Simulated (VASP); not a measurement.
# ZrO2 under pressure and tension

Aim: follow ZrO2 from a squeezed to a stretched cell. The starting structure is a measured crystal structure from the Crystallography Open Database. All runs use LDA. The equilibrium cell comes from relaxations that aren't shown. At each volume, shape and positions are relaxed as far as symmetry leaves them free.

Main program and level: VASP 6.6.1; Kohn-Sham DFT with plane waves and PAW; LDA.

## (1) The starting structure

Symmetry: P4_2/nmc, No. 137, tetragonal system. The conventional cell has a = 3.612 Å, b = 3.612 Å, c = 5.212 Å, α = 90.00°, β = 90.00°, γ = 90.00°. Nearest to Zr lie 8 O at 2.09 to 2.39 Å. Nearest to O lie 4 Zr at 2.09 to 2.39 Å. Farther neighbours and most contacts between anions are not listed.

## (2) Relaxation at the equilibrium volume

The input, INCAR:

```
SYSTEM = ZrO2
PREC = Accurate
ENCUT = 560
EDIFF = 1E-07
NELM = 100
ISMEAR = 0
SIGMA = 0.03
LREAL = .FALSE.
ALGO = Normal
GGA = CA
NBANDS = 30
LASPH = .TRUE.
LORBIT = 11
LWAVE = .FALSE.
LCHARG = .FALSE.
KPAR = 8
IBRION = 2
NSW = 50
ISIF = 4
EDIFFG = -0.003
```

The input, POSCAR:

```
ZrO2
1.0
    3.5608935579      0.0000000000      0.0000000000
    0.0000000000      3.5608935579      0.0000000000
    0.0000000000      0.0000000000      5.1114335950
Zr O
2 4
Direct
    0.0000000000      0.0000000000      0.0000000000
    0.5000000000      0.5000000000      0.5000000000
    0.0000000000      0.5000000000      0.2081513958
    0.0000000000      0.5000000000      0.7081513958
    0.5000000000      0.0000000000      0.2918486042
    0.5000000000      0.0000000000      0.7918486042
```

The input, KPOINTS:

```
Automatic mesh
0
Gamma
6 6 4
0 0 0
```

Potentials, in the order of the species: Zr_sv and O (LDA family, release 64).

The run is started by

```sh
> mpirun -np 8 vasp_std
```

Output:

```text
[banner, memory and clock lines left out]
running    8 mpi-ranks, on    1 nodes
 distrk:  each k-point on    1 cores,    8 groups
 distr:  one band on    1 cores,    1 groups

 POSCAR found type information on POSCAR ZrO
 POSCAR found :  2 types and       6 ions
|                                                                             |
|           W    W    AA    RRRRR   N    N  II  N    N   GGGG   !!!           |
|           W    W   A  A   R    R  NN   N  II  NN   N  G    G  !!!           |
|           W    W  A    A  R    R  N N  N  II  N N  N  G       !!!           |
|           W WW W  AAAAAA  RRRRR   N  N N  II  N  N N  G  GGG   !            |
|           WW  WW  A    A  R   R   N   NN  II  N   NN  G    G                |
|           W    W  A    A  R    R  N    N  II  N    N   GGGG   !!!           |
|                                                                             |
|     For optimal performance we recommend to set                             |
|       NCORE = 2 up to number-of-cores-per-socket                            |
|     NCORE specifies how many cores store one orbital (NPAR=cpu/NCORE).      |
|     This setting can greatly improve the performance of VASP for DFT.       |
|     The default, NCORE=1 might be grossly inefficient on modern             |
|     multi-core architectures or massively parallel machines. Do your        |
|     Unfortunately you need to use the default for GW and RPA                |
|     calculations (for HF NCORE is supported but not extensively tested      |
|     yet).                                                                   |
|                                                                             |

 LDA part: xc-table for (Slater(with rela. corr.)+CA(PZ))
 , standard interpolation
 POSCAR, INCAR and KPOINTS ok, starting setup
 FFT: planning ... GRIDC
 FFT: planning ... GRID_SOFT
 FFT: planning ... GRID
 WAVECAR not read
 entering main loop
       N       E                     dE             d eps       ncg     rms          rms(c)
DAV:   1     0.462013754992E+03    0.46201E+03   -0.29089E+04  1800   0.175E+03
DAV:   2    -0.437247922331E+02   -0.50574E+03   -0.48977E+03  2366   0.453E+02
DAV:   3    -0.732372336065E+02   -0.29512E+02   -0.29379E+02  2636   0.106E+02
DAV:   4    -0.747144578366E+02   -0.14772E+01   -0.14755E+01  2648   0.188E+01
DAV:   5    -0.747490035985E+02   -0.34546E-01   -0.34544E-01  2310   0.256E+00    0.387E+01
DAV:   6    -0.629744981392E+02    0.11775E+02   -0.62431E+01  2092   0.497E+01    0.167E+01
DAV:   7    -0.629100368583E+02    0.64461E-01   -0.42468E+00  2580   0.121E+01    0.941E+00
DAV:   8    -0.628291641630E+02    0.80873E-01   -0.39362E-01  2186   0.448E+00    0.798E-01
DAV:   9    -0.628234296483E+02    0.57345E-02   -0.82509E-02  2296   0.150E+00    0.503E-01
DAV:  10    -0.628228034555E+02    0.62619E-03   -0.18689E-02  2170   0.103E+00    0.289E-01
DAV:  11    -0.628226936013E+02    0.10985E-03   -0.33436E-03  2138   0.420E-01    0.146E-01
DAV:  12    -0.628225856369E+02    0.10796E-03   -0.46110E-04  2110   0.145E-01    0.175E-02
DAV:  13    -0.628225876511E+02   -0.20142E-05   -0.29082E-05  2432   0.361E-02    0.837E-03
DAV:  14    -0.628225877047E+02   -0.53567E-07   -0.46016E-07  1978   0.421E-03
   1 F= -.62822588E+02 E0= -.62822588E+02  d E =-.628226E+02
 curvature:   0.00 expect dE= 0.000E+00 dE for cont linesearch  0.000E+00
 trial: gam= 0.00000 g(F)=  0.139E-06 g(S)=  0.312E-07 ort = 0.000E+00 (trialstep = 0.100E+01)
 search vector abs. value=  0.170E-06
 reached required accuracy - stopping structural energy minimisation
```

Elapsed: 4.8 s, on 8 MPI ranks of Intel Xeon 6975P-C (Granite Rapids), shared host; peak memory 1.4 GiB.

The logs omit lines about the potential files and the build; timing stands in the text.

From OUTCAR (step 2):

```text
ion  position               nearest neighbor table
   1  0.000  0.000  0.000-   3 2.07   6 2.07   3 2.07   6 2.07   5 2.32   4 2.32   5 2.32   4 2.32
                             2 3.59   2 3.59   2 3.59   2 3.59   2 3.59   2 3.59   2 3.59   2 3.59
   2  0.500  0.500  0.500-   4 2.07   5 2.07   5 2.07   4 2.07   3 2.32   6 2.32   3 2.32   6 2.32
                             1 3.59   1 3.59   1 3.59   1 3.59   1 3.59   1 3.59   1 3.59   1 3.59
   3  0.000  0.500  0.208-   1 2.07   1 2.07   2 2.32   2 2.32
   4  0.000  0.500  0.708-   2 2.07   2 2.07   1 2.32   1 2.32
   5  0.500  0.000  0.292-   2 2.07   2 2.07   1 2.32   1 2.32
   6  0.500  0.000  0.792-   1 2.07   1 2.07   2 2.32   2 2.32

  LATTYP: Found a simple tetragonal cell.
 ALAT       =     3.5608935579
 C/A-ratio  =     1.4354356601

 Subroutine GETGRP returns: Found 16 space group operations
 (whereof  8 operations were pure point group operations)

The static configuration has the point symmetry D_2d.
 The point group associated with its full space group is D_4h.

 Found     30 irreducible k-points:

   k-points           NKPTS =     30   k-points in BZ     NKDIM =     30   number of bands    NBANDS=     30

   dimension x,y,z NGX =    28 NGY =   28 NGZ =   40
   dimension x,y,z NGXF=    56 NGYF=   56 NGZF=   80

   ENCUT  =  560.0 eV  41.16 Ry    6.42 a.u.   6.87  6.87  9.86*2*pi/ulx,y,z

   NELECT =      48.0000    total number of electrons

 k-points in reciprocal lattice and weights: Automatic mesh
   0.00000000  0.00000000  0.00000000       0.007
   0.16666667  0.00000000  0.00000000       0.028
   0.33333333  0.00000000  0.00000000       0.028
   0.50000000  0.00000000  0.00000000       0.014
   0.16666667  0.16666667  0.00000000       0.028
   0.33333333  0.16666667  0.00000000       0.056
   0.50000000  0.16666667  0.00000000       0.028
   0.33333333  0.33333333  0.00000000       0.028
   0.50000000  0.33333333  0.00000000       0.028
[...]
0.50000000  0.33333333  0.50000000       0.028
   0.50000000  0.50000000  0.50000000       0.007

 average (electrostatic) potential at core
       1 -75.2474       2 -75.2474       3 -67.6365       4 -67.6365       5 -67.6365
       6 -67.6365

 E-fermi :   6.7706

 k-point     1 :       0.0000    0.0000    0.0000
  band No.  band energies     occupation
    ...
     20       5.3046      2.00000
     21       6.1266      2.00000
     22       6.4327      2.00000
     23       6.4327      2.00000
     24       6.4527      2.00000
     25      10.5111      0.00000
     26      11.0160      0.00000
     27      11.5016      0.00000
     28      11.9032      0.00000
     29      13.3684      0.00000
    ...

 k-point     2 :       0.1667    0.0000    0.0000
  band No.  band energies     occupation
    ...
     20       5.2243      2.00000
     21       5.9011      2.00000
     22       5.9026      2.00000
     23       6.4224      2.00000
     24       6.5101      2.00000
     25      10.9890      0.00000
     26      11.1977      0.00000
     27      11.4119      0.00000
     28      11.9257      0.00000
     29      13.5156      0.00000
    ...

 k-point     3 :       0.3333    0.0000    0.0000
  band No.  band energies     occupation
    ...
     20       4.6176      2.00000
     21       4.9928      2.00000
     22       5.7938      2.00000
     23       6.3233      2.00000
     24       6.5533      2.00000
     25      11.1498      0.00000
     26      11.1567      0.00000
     27      11.6801      0.00000
     28      11.9840      0.00000
     29      13.4759      0.00000
    ...

  Total       -0.0052527     -0.0052527     -0.0076652      0.0000000      0.0000000      0.0000000
  in kB       -0.1298477     -0.1298477     -0.1894840      0.0000000      0.0000000      0.0000000
  external PRESSURE =      -0.1497265 kB  Pullay stress =       0.0000000 kB

  energy-cutoff  :      560.00
  volume of cell :       64.81
      direct lattice vectors                 reciprocal lattice vectors
     3.560893558  0.000000000  0.000000000     0.280828389  0.000000000  0.000000000
     0.000000000  3.560893558  0.000000000     0.000000000  0.280828389  0.000000000
     0.000000000  0.000000000  5.111433595     0.000000000  0.000000000  0.195639830

 POSITION                                       TOTAL-FORCE (eV/Angst)
 -----------------------------------------------------------------------------------
      0.00000      0.00000      0.00000         0.000000     -0.000000      0.000000
      1.78045      1.78045      2.55572         0.000000      0.000000      0.000000
      0.00000      1.78045      1.06395         0.000000      0.000000     -0.000849
      0.00000      1.78045      3.61967        -0.000000      0.000000     -0.000849
      1.78045      0.00000      1.49176         0.000000      0.000000      0.000849
      1.78045      0.00000      4.04748         0.000000      0.000000      0.000849
 -----------------------------------------------------------------------------------
    total drift:                                0.000000      0.000000      0.000000

  FREE ENERGIE OF THE ION-ELECTRON SYSTEM (eV)
  ---------------------------------------------------
  free  energy   TOTEN  =       -62.8225877047 eV

  energy  without entropy=      -62.8225877047  energy(sigma->0) =      -62.82258770

 reached required accuracy - stopping structural energy minimisation

 total charge
# of ion       s       p       d       tot
------------------------------------------
    1        2.186   6.062   1.424   9.671
    2        2.186   6.062   1.424   9.671
    3        1.553   3.533   0.000   5.086
    4        1.553   3.533   0.000   5.086
    5        1.553   3.533   0.000   5.086
    6        1.553   3.533   0.000   5.086
--------------------------------------------------
tot         10.583  26.256   2.848  39.687

[... 3 further parts left out ...]
```

CONTCAR:

```
ZrO2
   1.00000000000000
     3.5608935579000001    0.0000000000000000    0.0000000000000000
     0.0000000000000000    3.5608935579000001    0.0000000000000000
     0.0000000000000000    0.0000000000000000    5.1114335950000003
  Zr              O
     2     4
Direct
     0.0000000000000000    0.0000000000000000    0.0000000000000000
     0.5000000000000000    0.5000000000000000    0.5000000000000000
     0.0000000000000000    0.5000000000000000    0.2081513958000016
     0.0000000000000000    0.5000000000000000    0.7081513958000016
     0.5000000000000000    0.0000000000000000    0.2918486041999984
     0.5000000000000000    0.0000000000000000    0.7918486041999984
```

The run keeps the 16 symmetry operations of its start, so it cannot find a distortion of lower symmetry.

The equilibrium volume: 10.802 Å³ an atom and a pressure of -0.01 GPa, and 3.934 eV of gap on the mesh. Further runs on this cell, not shown, give the modes B2u 662.1, Eg (3) 648.7, Eg (1) 144.8 cm⁻¹.

## (3) Relaxation at 0.96 of the equilibrium volume

INCAR is that of step 2.

POSCAR, as its differences from that of step 2:

```diff
@@ -2,5 +2,5 @@
 1.0
-    3.5608935579      0.0000000000      0.0000000000
-    0.0000000000      3.5608935579      0.0000000000
-    0.0000000000      0.0000000000      5.1114335950
+    3.5127674752      0.0000000000      0.0000000000
+    0.0000000000      3.5127674752      0.0000000000
+    0.0000000000      0.0000000000      5.0423516997
 Zr O
```

KPOINTS is that of step 2.

The run is started by

```sh
> mpirun -np 8 vasp_std
```

Output:

```text
[banner, memory and clock lines left out]
running    8 mpi-ranks, on    1 nodes
[...]
[... a notice as in an earlier step ...]

 LDA part: xc-table for (Slater(with rela. corr.)+CA(PZ))
 , standard interpolation
 POSCAR, INCAR and KPOINTS ok, starting setup
[...]
entering main loop
       N       E                     dE             d eps       ncg     rms          rms(c)
DAV:   1     0.454731653237E+03    0.45473E+03   -0.29018E+04  1800   0.175E+03
DAV:   2    -0.447245802416E+02   -0.49946E+03   -0.48169E+03  2374   0.456E+02
DAV:   3    -0.730394743740E+02   -0.28315E+02   -0.28184E+02  2658   0.105E+02
DAV:   4    -0.744731040869E+02   -0.14336E+01   -0.14322E+01  2596   0.186E+01
[...]
DAV:  12    -0.627246878208E+02    0.63320E-04   -0.26165E-04  2138   0.115E-01    0.167E-02
DAV:  13    -0.627246890013E+02   -0.11806E-05   -0.24666E-05  2476   0.325E-02    0.867E-03
DAV:  14    -0.627246889890E+02    0.12298E-07   -0.41948E-07  1992   0.455E-03
   1 F= -.62724689E+02 E0= -.62724689E+02  d E =-.627247E+02
[... from here on, the cycles between the ionic steps are left out ...]
   2 F= -.62731550E+02 E0= -.62731550E+02  d E =-.686140E-02
   3 F= -.62739948E+02 E0= -.62739948E+02  d E =-.152593E-01
   4 F= -.62743370E+02 E0= -.62743370E+02  d E =-.342151E-02
   5 F= -.62743370E+02 E0= -.62743370E+02  d E =-.342183E-02
   6 F= -.62743412E+02 E0= -.62743412E+02  d E =-.414252E-04
   7 F= -.62743440E+02 E0= -.62743440E+02  d E =-.703113E-04
[...]
reached required accuracy - stopping structural energy minimisation
```

The job ended after 16 s (8 MPI ranks; peak memory 1.6 GiB; 1.9 min of CPU time).

Parts of OUTCAR (step 3):

```text
  Total        3.6609366      3.6609366      3.6624860      0.0000000      0.0000000      0.0000000
  in kB       94.2694231     94.2694231     94.3093192      0.0000000      0.0000000      0.0000000
  external PRESSURE =      94.2827218 kB  Pullay stress =       0.0000000 kB

 POSITION                                       TOTAL-FORCE (eV/Angst)
 -----------------------------------------------------------------------------------
      0.00000      0.00000     -0.00000        -0.000000      0.000000     -0.000000
      1.76041      1.76041      2.50966        -0.000000      0.000000     -0.000000
      0.00000      1.76041      1.09575         0.000000      0.000000      0.000926
      0.00000      1.76041      3.60541         0.000000     -0.000000      0.000926
      1.76041      0.00000      1.41390        -0.000000      0.000000     -0.000926
      1.76041      0.00000      3.92356        -0.000000      0.000000     -0.000926
 -----------------------------------------------------------------------------------
    total drift:                                0.000000      0.000000      0.000000

  FREE ENERGIE OF THE ION-ELECTRON SYSTEM (eV)
  ---------------------------------------------------
  free  energy   TOTEN  =       -62.7434404111 eV

  energy  without entropy=      -62.7434404111  energy(sigma->0) =      -62.74344041

[... 2 parts as in an earlier step ...]

[... 2 further parts left out ...]
[key lines of the parts left out:]
E-fermi :   7.4186
```

0.96 of the equilibrium volume: 10.370 Å³ an atom and a pressure of 9.43 GPa, and 3.875 eV of gap on the mesh. Further runs on this cell, not shown, give the modes B2u 701.7, Eg (3) 668.4, Eg (1) 159.5 cm⁻¹.

## (4) Relaxation at 1.04 of the equilibrium volume

INCAR is that of step 3.

POSCAR, as its differences from that of step 3:

```diff
@@ -2,5 +2,5 @@
 1.0
-    3.5127674752      0.0000000000      0.0000000000
-    0.0000000000      3.5127674752      0.0000000000
-    0.0000000000      0.0000000000      5.0423516997
+    3.6077527942      0.0000000000      0.0000000000
+    0.0000000000      3.6077527942      0.0000000000
+    0.0000000000      0.0000000000      5.1786970138
 Zr O
```

KPOINTS is that of step 3.

The run is started by

```sh
> mpirun -np 8 vasp_std
```

Output:

```text
[... set-up lines as in an earlier step ...]
 entering main loop
       N       E                     dE             d eps       ncg     rms          rms(c)
DAV:   1     0.456779433380E+03    0.45678E+03   -0.28754E+04  1800   0.173E+03
DAV:   2    -0.430029428388E+02   -0.49978E+03   -0.48067E+03  2342   0.448E+02
DAV:   3    -0.733053620499E+02   -0.30302E+02   -0.30140E+02  2612   0.106E+02
DAV:   4    -0.748138000750E+02   -0.15084E+01   -0.15065E+01  2682   0.190E+01
[...]
DAV:  12    -0.627482010896E+02    0.16354E-03   -0.68743E-04  2088   0.169E-01    0.164E-02
DAV:  13    -0.627482036284E+02   -0.25389E-05   -0.38610E-05  2426   0.405E-02    0.842E-03
DAV:  14    -0.627482036930E+02   -0.64611E-07   -0.67833E-07  2124   0.489E-03
   1 F= -.62748204E+02 E0= -.62748204E+02  d E =-.627482E+02
[... from here on, the cycles between the ionic steps are left out ...]
   2 F= -.62753907E+02 E0= -.62753907E+02  d E =-.570328E-02
   3 F= -.62764017E+02 E0= -.62764017E+02  d E =-.158133E-01
   4 F= -.62764960E+02 E0= -.62764960E+02  d E =-.167562E-01
   5 F= -.62766708E+02 E0= -.62766708E+02  d E =-.174828E-02
   6 F= -.62767107E+02 E0= -.62767107E+02  d E =-.214712E-02
   7 F= -.62767106E+02 E0= -.62767106E+02  d E =-.214646E-02
   8 F= -.62767183E+02 E0= -.62767183E+02  d E =-.768888E-04
   9 F= -.62767191E+02 E0= -.62767191E+02  d E =-.844027E-04
  10 F= -.62767198E+02 E0= -.62767198E+02  d E =-.915408E-04
[...]
reached required accuracy - stopping structural energy minimisation
```

It took 23 s on 8 MPI ranks; peak memory 1.6 GiB; 2.6 min of CPU time.

From OUTCAR (step 4):

```text
  Total       -3.0409277     -3.0409277     -3.0520024      0.0000000      0.0000000      0.0000000
  in kB      -72.2807459    -72.2807459    -72.5439847      0.0000000      0.0000000      0.0000000
  external PRESSURE =     -72.3684921 kB  Pullay stress =       0.0000000 kB

 POSITION                                       TOTAL-FORCE (eV/Angst)
 -----------------------------------------------------------------------------------
      0.00000      0.00000      0.00000        -0.000000     -0.000000     -0.000000
      1.79861      1.79861      2.60454         0.000000     -0.000000     -0.000000
      0.00000      1.79861      1.03513        -0.000000     -0.000000     -0.000310
      0.00000      1.79861      3.63967        -0.000000      0.000000     -0.000310
      1.79861      3.59722      1.56941         0.000000      0.000000      0.000310
      1.79861      0.00000      4.17395         0.000000     -0.000000      0.000310
 -----------------------------------------------------------------------------------
    total drift:                                0.000000      0.000000     -0.000000

  FREE ENERGIE OF THE ION-ELECTRON SYSTEM (eV)
  ---------------------------------------------------
  free  energy   TOTEN  =       -62.7671978440 eV

  energy  without entropy=      -62.7671978440  energy(sigma->0) =      -62.76719784

[... 2 parts as in an earlier step ...]

[... 2 further parts left out ...]
[key lines of the parts left out:]
E-fermi :   6.2927
```

Logs of long relaxations may skip ionic steps without a mark.

1.04 of the equilibrium volume: 11.234 Å³ an atom and a pressure of -7.24 GPa, and 3.949 eV of gap on the mesh. Further runs on this cell, not shown, give the modes B2u 625.5, Eg (3) 627.2, Eg (1) 129.3 cm⁻¹.

(Continued in part 2 of 3.)

[Lines on the potential files, build, host, timing and source positions are cut from VASP's logs without a mark.]

[Logs are printed without paths, hosts, clocks, repeated set-up lines and the standing remarks that a program may print on its own settings, such as how far it seeks lower states.]

[Hosts, paths, dates, database ids (printed as entryN), source tags and the programs' standing remarks are cut or masked in the printed files.]
